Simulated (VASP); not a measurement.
# CaMg (P4/mmm) in VASP: single point with r2SCAN

Aim: the single point of CaMg with r2SCAN.

Everything below comes from runs of VASP 6.6.1. Logs are shortened: lines on timing, memory, paths and dates and some standing lists are left out, and cuts for length are marked.

### Step 1. The cell of the first run

The structure is tetragonal, space group P4/mmm (No. 123). Conventional cell: a = 3.983 Å, b = 3.983 Å, c = 3.930 Å, α = 90.00°, β = 90.00°, γ = 90.00°. Within 4.5 Å of Ca (site symmetry 4/mmm) lie 8 Mg at 3.43 Å and 6 Ca at 3.93 to 3.98 Å. Mg (site symmetry 4/mmm) has 8 Ca at 3.43 Å and 6 Mg at 3.93 to 3.98 Å within 4.5 Å.

### Step 2. Single point, r2SCAN

File POSCAR:

```
CaMg
1.0
    3.9831321028      0.0000000000      0.0000000000
    0.0000000000      3.9831321028      0.0000000000
    0.0000000000      0.0000000000      3.9298425909
Ca Mg
1 1
Direct
    0.0000000000      0.0000000000      0.5000000000
    0.5000000000      0.5000000000      0.0000000000
```

File INCAR.step1:

```
ALGO = Normal ; EDIFF = 1E-4
ENCUT = 520 ; GGA = PE
ISMEAR = 0 ; LASPH = T
LCHARG = F ; LREAL = F
LWAVE = T ; NBANDS = 13
NELM = 100 ; PREC = Accurate
SIGMA = 0.1
```

File INCAR.step2:

```
ALGO = Normal ; EDIFF = 1E-6
ENCUT = 520 ; ISIF = 2
ISMEAR = 0 ; ISTART = 1
LASPH = T ; LCHARG = T
LELF = T ; LMIXTAU = T
LREAL = F ; LVHAR = T
LWAVE = F ; METAGGA = R2SCAN
NBANDS = 13 ; NELM = 100
PREC = Accurate ; SIGMA = 0.1
```

File KPOINTS:

```
k-points
0
Gamma
  10 10 12
```

Potentials or basis: VASP PAW PBE potentials, release 64 (Ca_sv, Mg).

Command:

```bash
$ cat potpaw_PBE.64/Ca_sv/POTCAR potpaw_PBE.64/Mg/POTCAR > POTCAR
$ cp INCAR.step1 INCAR
$ mpirun -np 1 vasp_std > vasp.out
$ cp INCAR.step2 INCAR
$ mpirun -np 1 vasp_std > vasp.out
```

OUTCAR:

```text
EDIFF = 1E-6
   ENCUT = 520
   ISIF = 2
   ISMEAR = 0
   ISTART = 1
   LASPH = T
   LREAL = F
   METAGGA = R2SCAN
   NELM = 100
   PREC = Accurate

 ion  position               nearest neighbor table
   1  0.000  0.000  0.500-
   2  0.500  0.500  0.000-

  LATTYP: Found a simple tetragonal cell.
 ALAT       =     3.9831321028
 C/A-ratio  =     0.9866212040

  Lattice vectors:

 A1 = (   3.9831321028,   0.0000000000,   0.0000000000)
 A2 = (   0.0000000000,   3.9831321028,   0.0000000000)
 A3 = (   0.0000000000,   0.0000000000,   3.9298425909)

Analysis of symmetry for initial positions (statically):
=====================================================================
 Subroutine PRICEL returns:
 Original cell was already a primitive cell.

 Routine SETGRP: Setting up the symmetry group for a
 simple tetragonal supercell.

 Subroutine GETGRP returns: Found 16 space group operations
 (whereof 16 operations were pure point group operations)
 out of a pool of 16 trial point group operations.

The static configuration has the point symmetry D_4h.

Analysis of symmetry for dynamics (positions and initial velocities):
=====================================================================
 Subroutine PRICEL returns:
 Original cell was already a primitive cell.

 Routine SETGRP: Setting up the symmetry group for a
 simple tetragonal supercell.

 Subroutine GETGRP returns: Found 16 space group operations
 (whereof 16 operations were pure point group operations)
 out of a pool of 16 trial point group operations.

The dynamic configuration has the point symmetry D_4h.

 Subroutine INISYM returns: Found 16 space group operations
 (whereof 16 operations are pure point group operations),
 and found     1 'primitive' translations

----------------------------------------------------------------------------------------

                                     Primitive cell

  volume of cell :      62.3483

  direct lattice vectors                    reciprocal lattice vectors
     3.983132103  0.000000000  0.000000000     0.251058708  0.000000000  0.000000000
     0.000000000  3.983132103  0.000000000     0.000000000  0.251058708  0.000000000
     0.000000000  0.000000000  3.929842591     0.000000000  0.000000000  0.254463118

  length of vectors
     3.983132103  3.983132103  3.929842591     0.251058708  0.251058708  0.254463118

  position of ions in fractional coordinates (direct lattice)
     0.000000000  0.000000000  0.500000000
     0.500000000  0.500000000  0.000000000
[... 87 lines left out ...]
   PSTRESS=    0.0 pullay stress
   NELECT =      12.0000    total number of electrons
   NUPDOWN=      -1.0000    fix difference up-down
   EMIN   =  10.00;   EMAX   =-10.00  energy-range for DOS
   EFERMI =   0.00;   METHOD = LEGACY
   ISMEAR =     0;   SIGMA  =   0.10  broadening in eV -4-tet -1-fermi 0-gaus
   EFERMI_NEDOS =   21; number of points for ismear=-14 and -15
   IALGO  =     38    algorithm
   IMIX   =      4    mixing-type and parameters
     AMIX     =   0.40;   BMIX     =  1.00
     AMIX_MAG =   1.60;   BMIX_MAG =  1.00
  volume/ion in A,a.u.               =      31.17       210.37
  Fermi-wavevector in a.u.,A,eV,Ry     =   0.945207  1.786183 12.155673  0.893417
  Thomas-Fermi vector in A             =   2.073086
   LORBIT       =      0    0 simple, 1 ext, 2 COOP (PROOUT), +10 PAW based schemes
   METAGGA = R2SCAN    functional components
   LHFCALC =     F    Hartree Fock is set to
   AEXX    =    0.0000 exact exchange contribution
   IVDW    =     0    specifies the selected vdW correction
   LEPSILON=     F    determine dielectric tensor
   LRPA    =     F    only Hartree local field effects (RPA)
 non-spin polarized calculation
 Gauss-broadening in eV      SIGMA  =   0.10
  energy-cutoff  :      520.00
  volume of cell :       62.35
 maximum number of plane-waves:      1719
 NGX is ok and might be reduce to    30
   NGX = 15   NGY = 15   NGZ = 15

 number of electron      11.9999996 magnetization

 Free energy of the ion-electron system (eV)
  ---------------------------------------------------
  ext. energy  EPLUGINS =         0.00000000
  ---------------------------------------------------
  free energy    TOTEN  =       -11.34084645 eV

  energy without entropy =      -11.33267288  energy(sigma->0) =      -11.33675967

 E-fermi :   2.1575     XC(G=0):  -8.6707

 val. band max:        2.1549270986   @ k =   0.4000   0.3000   0.5000
 cond. band min:       2.1618645266   @ k =   0.4000   0.2000   0.5000
 fundamental gap:      0.0069374280
 Fermi energy:         2.1574761336

 k-point     1 :       0.0000    0.0000    0.0000
  band No.  band energies     occupation
      1     -41.0711      2.00000
      2     -21.1663      2.00000
      3     -21.1663      2.00000
      4     -21.1649      2.00000
      5      -3.2655      2.00000
      6       3.3806      0.00000
      7       3.4185      0.00000
      8       6.3841      0.00000
      9       6.3841      0.00000
     10       6.4166      0.00000
     11       6.4672      0.00000
     12       6.4672      0.00000
     13       6.6527      0.00000
[... 354 lines left out ...]
  band No.  band energies     occupation
      1     -41.0694      2.00000
      2     -21.1902      2.00000
      3     -21.1681      2.00000
      4     -21.1636      2.00000
      5      -2.7572      2.00000
      6       2.4998      0.00000
      7       3.5494      0.00000
      8       5.2364      0.00000
      9       5.3851      0.00000
     10       6.3683      0.00000
     11       6.4339      0.00000
     12       7.6378      0.00000
     13       7.9291      0.00000

 [... further k-points ...]

------------------------ aborting loop because EDIFF is reached ----------------------------------------

  FORCE on cell =-STRESS in cart. coord.  units (eV):
  Direction    XX          YY          ZZ          XY          YZ          ZX
  --------------------------------------------------------------------------------------
  -------------------------------------------------------------------------------------
  Total        0.0474589      0.0474589      0.0488376      0.0000000      0.0000000      0.0000000
  in kB        1.2195624      1.2195624      1.2549909      0.0000000      0.0000000      0.0000000
  external PRESSURE =       1.2313719 kB  Pullay stress =       0.0000000 kB

 VOLUME and BASIS-vectors are now :
 -----------------------------------------------------------------------------
  energy-cutoff  :      520.00
  volume of cell :       62.35
      direct lattice vectors                 reciprocal lattice vectors
     3.983132103  0.000000000  0.000000000     0.251058708  0.000000000  0.000000000
     0.000000000  3.983132103  0.000000000     0.000000000  0.251058708  0.000000000
     0.000000000  0.000000000  3.929842591     0.000000000  0.000000000  0.254463118

 POSITION                                       TOTAL-FORCE (eV/Angst)
 -----------------------------------------------------------------------------------
      0.00000      0.00000      1.96492         0.000000      0.000000      0.000000
      1.99157      1.99157      0.00000         0.000000      0.000000      0.000000
 -----------------------------------------------------------------------------------
    total drift:                                0.000000      0.000000      0.000000

  FREE ENERGIE OF THE ION-ELECTRON SYSTEM (eV)
  ---------------------------------------------------
  free  energy   TOTEN  =       -11.3408464468 eV

  energy  without entropy=      -11.3326728845  energy(sigma->0) =      -11.33675967
```

Run time: 5 min. Hardware: 1 thread of Intel Xeon Platinum 8124M at 3.00GHz (Skylake/Cascade Lake), shared host; peak memory 0.28 GiB.

Results:

```yaml
Free_energy: -11.3408 eV
Pressure: 0.1 GPa
Band_gap_on_the_k_mesh: zero (bands 6 and 7 overlap by 1.66 eV)
```

Levels at points of the mesh, in eV from the Fermi level:
| k point | band 4 | band 5 | band 6 | band 7 | band 8 | band 9 |
| --- | --- | --- | --- | --- | --- | --- |
| (0.00, 0.00, 0.00) | -23.32 | -5.42 | 1.22 | 1.26 | 4.23 | 4.23 |
| (0.50, 0.00, 0.00) | -23.32 | -3.13 | -2.55 | 2.10 | 2.58 | 2.72 |
| (0.50, 0.50, 0.00) | -23.31 | -1.90 | -0.43 | -0.43 | 0.49 | 3.31 |
| (0.00, 0.00, 0.50) | -23.32 | -3.05 | -2.50 | 2.13 | 2.58 | 2.58 |
| (0.50, 0.00, 0.50) | -23.31 | -1.84 | -0.39 | -0.36 | 0.54 | 3.20 |
| (0.50, 0.50, 0.50) | -23.38 | -0.27 | -0.27 | -0.26 | 1.75 | 2.88 |

Caveat: the PAW data sets were made with another functional, which shifts forces and pressure a little.
